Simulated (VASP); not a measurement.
**LuNiC2: the relaxed cell at several levels**

How close do the usual functionals, with and without dispersion, come to the cell of LuNiC2? The levels: LDA, PBEsol, r2SCAN, r2SCAN + rVV10, optB88-vdW, SCAN, r2SCAN + D4 and AM05. The start is a computed cell from the Materials Project.

Method: LDA, DFT+U (Ni d 4 eV), spin-polarised from a ferromagnetic start (one magnetic atom a cell), 4f electrons in the core; plane waves and PAW (Lu_3, Ni, C), in the first sound run; inputs show where later runs differ, in VASP 6.6.1.

Experimental background.

“Single crystal study of the charge density wave metal LuNiC2” (2018, arxiv:1802.02061) reports for LuNiC2, orthorhombic CeNiC2-type average structure, by single crystal XRD (fragment of annealed sample, superstructure reflections disregarded, 298 K): lattice constant a (a, Amm2 setting) 3.4506 ± 0.0002 Å [average parent cell measured below the CDW transition; superstructure modulation ignored]; lattice constant b (b, Amm2 setting) 4.4787 ± 0.0002 Å [average parent cell measured below the CDW transition; superstructure modulation ignored]; lattice constant c (c, Amm2 setting) 5.9857 ± 0.0003 Å [average parent cell measured below the CDW transition; superstructure modulation ignored].

## Step 1: The structure

Symmetry: Amm2, No. 38, orthorhombic system. Conventional cell: a = 3.448 Å, b = 4.457 Å, c = 5.914 Å, α = 90.00°, β = 90.00°, γ = 90.00°. Lu has 8 C at 2.56 to 2.60 Å nearest. Ni has 4 C at 1.91 to 1.96 Å nearest. Nearest to C lie 1 C at 1.37 Å and 2 Ni at 1.91 to 1.96 Å and 4 Lu at 2.56 to 2.60 Å. Farther neighbours are not listed.

## Step 2: Magnetic order: ferromagnetic

The properties of a magnet depend on its order, so a few collinear patterns are compared first on the cell as listed, beginning with all moments parallel. LDA, the lowest rung, knows the local density alone. A Hubbard U penalises fractional filling of the localised shell, which semilocal functionals favour.

INCAR reads:

```
SYSTEM = LuNiC2
PREC = Accurate
ENCUT = 520
EDIFF = 1E-06
NELM = 100
ISMEAR = -1
SIGMA = 0.05
LREAL = .FALSE.
ALGO = Normal
GGA = CA
NBANDS = 22
ISPIN = 2
MAGMOM = 0 1 0 0
LDAU = .TRUE.
LDAUTYPE = 2
LDAUL = -1 2 -1
LDAUU = 0 4 0
LDAUJ = 0 0 0
LDAUPRINT = 1
LASPH = .TRUE.
LMAXMIX = 4
LORBIT = 11
LWAVE = .FALSE.
LCHARG = .FALSE.
KPAR = 8
ISIF = 2
```

POSCAR reads:

```
LuNiC2
1.0
    3.4477031900      0.0000000000      0.0000000000
    0.0000000000      2.2283648400      2.9569991500
    0.0000000000     -2.2283648400      2.9569991500
Lu Ni C
1 1 2
Direct
    0.0000000000      0.9982328700      0.9982328700
    0.5000000000      0.3889052300      0.3889052300
    0.5000000000      0.8530720600      0.5447908500
    0.5000000000      0.5447908500      0.8530720600
```

KPOINTS reads:

```
Automatic mesh
0
Gamma
7 6 6
0 0 0
```

Potentials, in the order of the species: Lu_3, Ni and C (PBE family, release 64).

Started as:

```sh
> mpirun -np 8 vasp_std
```

Log:

```text
[banner, memory and clock lines left out]
running    8 mpi-ranks, on    1 nodes
 distrk:  each k-point on    1 cores,    8 groups
 distr:  one band on    1 cores,    1 groups

 POSCAR found type information on POSCAR LuNiC
 POSCAR found :  3 types and       4 ions
|                                                                             |
|           W    W    AA    RRRRR   N    N  II  N    N   GGGG   !!!           |
|           W    W   A  A   R    R  NN   N  II  NN   N  G    G  !!!           |
|           W    W  A    A  R    R  N N  N  II  N N  N  G       !!!           |
|           W WW W  AAAAAA  RRRRR   N  N N  II  N  N N  G  GGG   !            |
|           WW  WW  A    A  R   R   N   NN  II  N   NN  G    G                |
|           W    W  A    A  R    R  N    N  II  N    N   GGGG   !!!           |
|                                                                             |
|     For optimal performance we recommend to set                             |
|       NCORE = 2 up to number-of-cores-per-socket                            |
|     NCORE specifies how many cores store one orbital (NPAR=cpu/NCORE).      |
|     This setting can greatly improve the performance of VASP for DFT.       |
|     The default, NCORE=1 might be grossly inefficient on modern             |
|     multi-core architectures or massively parallel machines. Do your        |
|     Unfortunately you need to use the default for GW and RPA                |
|     calculations (for HF NCORE is supported but not extensively tested      |
|     yet).                                                                   |
|                                                                             |

|                                                                             |
|               ----> ADVICE to this user running VASP <----                  |
|                                                                             |
|     You enforced a specific xc type in the INCAR file but a different       |
|     [... a line on the potential file left out ...]
|     I HOPE YOU KNOW WHAT YOU ARE DOING!                                     |
|                                                                             |

 LDA part: xc-table for (Slater(with rela. corr.)+CA(PZ))
 , standard interpolation
 POSCAR, INCAR and KPOINTS ok, starting setup
 FFT: planning ... GRIDC
 FFT: planning ... GRID_SOFT
 FFT: planning ... GRID
 WAVECAR not read
 entering main loop
       N       E                     dE             d eps       ncg     rms          rms(c)
DAV:   1     0.129157570447E+03    0.12916E+03   -0.12304E+04  6756   0.147E+03
DAV:   2    -0.246171305703E+02   -0.15377E+03   -0.14556E+03  7448   0.500E+02
DAV:   3    -0.352919903786E+02   -0.10675E+02   -0.10505E+02  7400   0.110E+02
DAV:   4    -0.354987935488E+02   -0.20680E+00   -0.20631E+00  6926   0.110E+01
DAV:   5    -0.355028230157E+02   -0.40295E-02   -0.40236E-02  5916   0.152E+00    0.330E+01
DAV:   6    -0.399721897498E+02   -0.44694E+01   -0.15380E+02  7690   0.143E+02    0.328E+01
DAV:   7    -0.313395908669E+02    0.86326E+01   -0.23195E+01  6494   0.963E+01    0.134E+01
DAV:   8    -0.315020170993E+02   -0.16243E+00   -0.45726E+00  8256   0.253E+01    0.103E+01
DAV:   9    -0.314404054681E+02    0.61612E-01   -0.24021E+00  7046   0.208E+01    0.283E+00
DAV:  10    -0.313930133408E+02    0.47392E-01   -0.23974E-01  7640   0.725E+00    0.117E+00
DAV:  11    -0.313908549175E+02    0.21584E-02   -0.17750E-02  7582   0.141E+00    0.687E-01
DAV:  12    -0.313903892553E+02    0.46566E-03   -0.20497E-03  7922   0.462E-01    0.279E-01
DAV:  13    -0.313901764272E+02    0.21283E-03   -0.83854E-04  6650   0.388E-01    0.685E-02
DAV:  14    -0.313901757025E+02    0.72477E-06   -0.81122E-05  7428   0.927E-02    0.377E-02
DAV:  15    -0.313901729503E+02    0.27521E-05   -0.14953E-05  6648   0.507E-02    0.157E-02
DAV:  16    -0.313901727040E+02    0.24637E-06   -0.39043E-06  3854   0.242E-02
   1 F= -.31390173E+02 E0= -.31386650E+02  d E =-.704547E-02  mag=     0.0000
```

Run time: 11 s. Hardware: 8 MPI ranks of AMD EPYC 9R45, shared host; peak memory 1.7 GiB.

Lines that name or quote the potential files are left out of all logs, and their timing lines are given in words.

From OUTCAR (step 2):

```text
ion  position               nearest neighbor table
   1  0.000  0.998  0.998-   3 2.56   4 2.56   3 2.56   4 2.56   4 2.60   3 2.60   4 2.60   3 2.60
                             2 2.88   2 2.88   2 2.89   2 2.89   2 2.89   2 2.89
   2  0.500  0.389  0.389-   4 1.91   3 1.91   3 1.96   4 1.96   1 2.88   1 2.88   1 2.89   1 2.89
                             1 2.89   1 2.89
   3  0.500  0.853  0.545-   4 1.37   2 1.91   2 1.96   1 2.56   1 2.56   1 2.60   1 2.60
   4  0.500  0.545  0.853-   3 1.37   2 1.91   2 1.96   1 2.56   1 2.56   1 2.60   1 2.60

  LATTYP: Found a base centered orthorhombic cell.
 ALAT       =     4.4567296800
 B/A-ratio  =     1.3269816041
 C/A-ratio  =     0.7735948638

 Subroutine GETGRP returns: Found  4 space group operations
 (whereof  4 operations were pure point group operations)

The static configuration has the point symmetry C_2v.

 Found     52 irreducible k-points:

   k-points           NKPTS =     52   k-points in BZ     NKDIM =     52   number of bands    NBANDS=     22

   dimension x,y,z NGX =    28 NGY =   28 NGZ =   28
   dimension x,y,z NGXF=    56 NGYF=   56 NGZF=   56

   ENCUT  =  520.0 eV  38.22 Ry    6.18 a.u.   6.41  6.88  6.88*2*pi/ulx,y,z

   NELECT =      27.0000    total number of electrons

 k-points in reciprocal lattice and weights: Automatic mesh
   0.00000000  0.00000000  0.00000000       0.004
   0.14285714  0.00000000  0.00000000       0.008
   0.28571429  0.00000000  0.00000000       0.008
   0.42857143  0.00000000  0.00000000       0.008
   0.00000000  0.16666667 -0.00000000       0.016
   0.14285714  0.16666667 -0.00000000       0.032
   0.28571429  0.16666667 -0.00000000       0.032
   0.42857143  0.16666667 -0.00000000       0.032
   0.00000000  0.33333333  0.00000000       0.016
[...]
0.28571429  0.50000000  0.50000000       0.008
   0.42857143  0.50000000  0.50000000       0.008

atom =   2  type =  2  l = 2

 onsite density matrix

spin component  1

  0.8805  0.0000  0.0000  0.0000  0.0000
  0.0000  0.7627  0.0000  0.0000  0.0000
  0.0000  0.0000  0.8945  0.0000  0.0138
  0.0000  0.0000  0.0000  0.9310  0.0000
  0.0000  0.0000  0.0138  0.0000  0.8915

spin component  2

  0.8806  0.0000  0.0000  0.0000  0.0000
  0.0000  0.7629  0.0000  0.0000  0.0000
  0.0000  0.0000  0.8945  0.0000  0.0138
  0.0000  0.0000  0.0000  0.9311  0.0000
  0.0000  0.0000  0.0138  0.0000  0.8916

 occupancies and eigenvectors

  o =  0.7627  v =  0.0000  1.0000  0.0000  0.0000  0.0000  0.0000  0.0000  0.0000  0.0000  0.0000      0.0000  0.0000  0.0000  0.0000  0.0000  0.0000  0.0000  0.0000  0.0000  0.0000
  o =  0.7629  v =  0.0000  0.0000  0.0000  0.0000  0.0000  0.0000  1.0000  0.0000  0.0000  0.0000      0.0000  0.0000  0.0000  0.0000  0.0000  0.0000  0.0000  0.0000  0.0000  0.0000
  o =  0.8791  v =  0.0000  0.0000 -0.6683  0.0000  0.7439  0.0000  0.0000  0.0000  0.0000  0.0000      0.0000  0.0000  0.0000  0.0000  0.0000  0.0000  0.0000  0.0000  0.0000  0.0000
  o =  0.8792  v =  0.0000  0.0000  0.0000  0.0000  0.0000  0.0000  0.0000 -0.6684  0.0000  0.7438      0.0000  0.0000  0.0000  0.0000  0.0000  0.0000  0.0000  0.0000  0.0000  0.0000
  o =  0.8805  v =  1.0000  0.0000  0.0000  0.0000  0.0000  0.0000  0.0000  0.0000  0.0000  0.0000      0.0000  0.0000  0.0000  0.0000  0.0000  0.0000  0.0000  0.0000  0.0000  0.0000
  o =  0.8806  v =  0.0000  0.0000  0.0000  0.0000  0.0000  1.0000  0.0000  0.0000  0.0000  0.0000      0.0000  0.0000  0.0000  0.0000  0.0000  0.0000  0.0000  0.0000  0.0000  0.0000
  o =  0.9069  v =  0.0000  0.0000 -0.7439  0.0000 -0.6683  0.0000  0.0000  0.0000  0.0000  0.0000      0.0000  0.0000  0.0000  0.0000  0.0000  0.0000  0.0000  0.0000  0.0000  0.0000
  o =  0.9069  v =  0.0000  0.0000  0.0000  0.0000  0.0000  0.0000  0.0000 -0.7438  0.0000 -0.6684      0.0000  0.0000  0.0000  0.0000  0.0000  0.0000  0.0000  0.0000  0.0000  0.0000
  o =  0.9310  v =  0.0000  0.0000  0.0000 -1.0000  0.0000  0.0000  0.0000  0.0000  0.0000  0.0000      0.0000  0.0000  0.0000  0.0000  0.0000  0.0000  0.0000  0.0000  0.0000  0.0000
  o =  0.9311  v =  0.0000  0.0000  0.0000  0.0000  0.0000  0.0000  0.0000  0.0000 -1.0000  0.0000      0.0000  0.0000  0.0000  0.0000  0.0000  0.0000  0.0000  0.0000  0.0000  0.0000

 average (electrostatic) potential at core
       1 -28.3783       2 -84.0783       3 -48.7704       4 -48.7704

 E-fermi :   6.4496

 spin component 1
 k-point     1 :       0.0000    0.0000    0.0000
  band No.  band energies     occupation
    ...
      9       2.5167      1.00000
     10       3.2071      1.00000
     11       3.4532      1.00000
     12       4.3245      1.00000
     13       4.8747      1.00000
     14       6.8877      0.00016
     15       6.9171      0.00009
     16       8.6599      0.00000
     17      10.4332      0.00000
     18      10.6717      0.00000
    ...

 k-point     2 :       0.1429    0.0000    0.0000
  band No.  band energies     occupation
    ...
      9       3.0501      1.00000
     10       3.1505      1.00000
     11       3.4665      1.00000
     12       4.1540      1.00000
     13       4.9936      1.00000
     14       6.6573      0.01548
     15       7.3898      0.00000
     16       8.0236      0.00000
     17       9.6197      0.00000
     18      11.3741      0.00000
    ...

 k-point     3 :       0.2857    0.0000    0.0000
  band No.  band energies     occupation
    ...
     10       3.0617      1.00000
     11       3.8348      1.00000
     12       3.8919      1.00000
     13       5.2596      1.00000
     14       6.2534      0.98062
     15       6.9641      0.00003
     16       8.3193      0.00000
     17       9.6252      0.00000
     18      12.1132      0.00000
     19      12.6494      0.00000
    ...

 k-point     4 :       0.4286    0.0000    0.0000
  band No.  band energies     occupation
    ...
     10       2.9643      1.00000
     11       3.8214      1.00000
     12       4.1624      1.00000
     13       5.4773      1.00000
     14       5.7075      1.00000
     15       6.5753      0.07487
     16       8.6450      0.00000
     17      10.7068      0.00000
     18      11.7030      0.00000
     19      12.9909      0.00000
    ...

 k-point     5 :       0.0000    0.1667   -0.0000
  band No.  band energies     occupation
    ...
      9       2.5476      1.00000
     10       3.2436      1.00000
     11       3.5904      1.00000
     12       3.6173      1.00000
     13       4.6881      1.00000
     14       6.7927      0.00105
     15       7.6935      0.00000
     16       8.5310      0.00000
     17      10.4061      0.00000
     18      10.6004      0.00000
    ...

 k-point     6 :       0.1429    0.1667   -0.0000
  band No.  band energies     occupation
    ...
      9       2.8688      1.00000
     10       3.2014      1.00000
     11       3.4955      1.00000
     12       3.6657      1.00000
     13       4.8008      1.00000
     14       6.8039      0.00084
     15       7.7485      0.00000
     16       8.0956      0.00000
     17      10.1802      0.00000
     18      11.1811      0.00000
    ...

  Total       -2.5663648     -3.2296818     -3.6177676      0.0000000      0.0000000      0.0000000
  in kB      -90.4964648   -113.8866871   -127.5715637      0.0000000      0.0000000      0.0000000
  external PRESSURE =    -110.6515718 kB  Pullay stress =       0.0000000 kB

  energy-cutoff  :      520.00
  volume of cell :       45.44
      direct lattice vectors                 reciprocal lattice vectors
     3.447703190  0.000000000  0.000000000     0.290048170  0.000000000  0.000000000
     0.000000000  2.228364840  2.956999150     0.000000000  0.224379774  0.169090343
     0.000000000 -2.228364840  2.956999150     0.000000000 -0.224379774  0.169090343

 POSITION                                       TOTAL-FORCE (eV/Angst)
 -----------------------------------------------------------------------------------
      0.00000      0.00000      5.90355         0.000000      0.000000      0.004663
      1.72385      0.00000      2.29998         0.000000      0.000000      0.119711
      1.72385      0.68696      4.13348         0.000000     -0.106244     -0.062187
      1.72385     -0.68696      4.13348         0.000000      0.106244     -0.062187
 -----------------------------------------------------------------------------------
    total drift:                                0.000000     -0.000000      0.000646

  FREE ENERGIE OF THE ION-ELECTRON SYSTEM (eV)
  ---------------------------------------------------
  free  energy   TOTEN  =       -31.3901727040 eV

  energy  without entropy=      -31.3831272357  energy(sigma->0) =      -31.38664997

 total charge
# of ion       s       p       d       tot
------------------------------------------
    1        0.355   6.685   1.141   8.182
    2        0.532   0.749   8.680   9.961
    3        0.850   1.602   0.000   2.453
    4        0.850   1.602   0.000   2.453
--------------------------------------------------
tot          2.588  10.639   9.821  23.048

 magnetization (x)
# of ion       s       p       d       tot
------------------------------------------
    1        0.000   0.000  -0.000  -0.000
    2        0.000   0.000  -0.000  -0.000
    3        0.000   0.000   0.000   0.000
    4        0.000   0.000   0.000   0.000
--------------------------------------------------
tot          0.000   0.000  -0.000  -0.000

[... 6 further parts left out ...]
```

The data set Lu_3 holds the 4f electrons frozen in the core, so no f bands or f moments appear. The k-mesh is coarse for a metal. A U on the itinerant d states of such a compound is hard to justify; it moves the bands at the Fermi level. The PAW data sets were made with PBE, a small mismatch for LDA. At this level the cell is under a tension of 11.1 GPa, so at these settings it is away from equilibrium.

This step gave:

```
SCF cycles              : 16
electrons               : 27
bands                   : 22
irreducible k-points    : 52
symmetry operations     : 4
free energy (TOTEN)     : -31.39 eV
energy at zero smearing : -31.39 eV
Fermi energy            : 6.450 eV
pressure                : -11.07 GPa
metallic                : yes
```

The spin moment in the PAW sphere vanishes on all atoms.

Force by atom:

```
atom  x (eV/Å)  y (eV/Å)  z (eV/Å)   size
 Lu1     0.000     0.000     0.005  0.005
 Ni2     0.000     0.000     0.120  0.120
  C3     0.000    -0.106    -0.062  0.123
  C4     0.000     0.106    -0.062  0.123
```

The moments fall under 0.1 μB, and the mesh shows no gap.

(Continued in part 2 of 8.)

[Lines on the potential files, build, host, timing and source positions are cut from VASP's logs without a mark.]

[Logs are printed without paths, hosts, clocks, repeated set-up lines and the standing remarks that a program may print on its own settings, such as how far it seeks lower states.]

[Hosts, paths, dates, database ids (printed as entryN), source tags and the programs' standing remarks are cut or masked in the printed files.]

[A measured line is paired with the nearest computed mode of its activity, which favours agreement.]

[In band tables of VASP the shares of atoms and orbitals are scaled to a sum of 1 inside the atoms' spheres.]
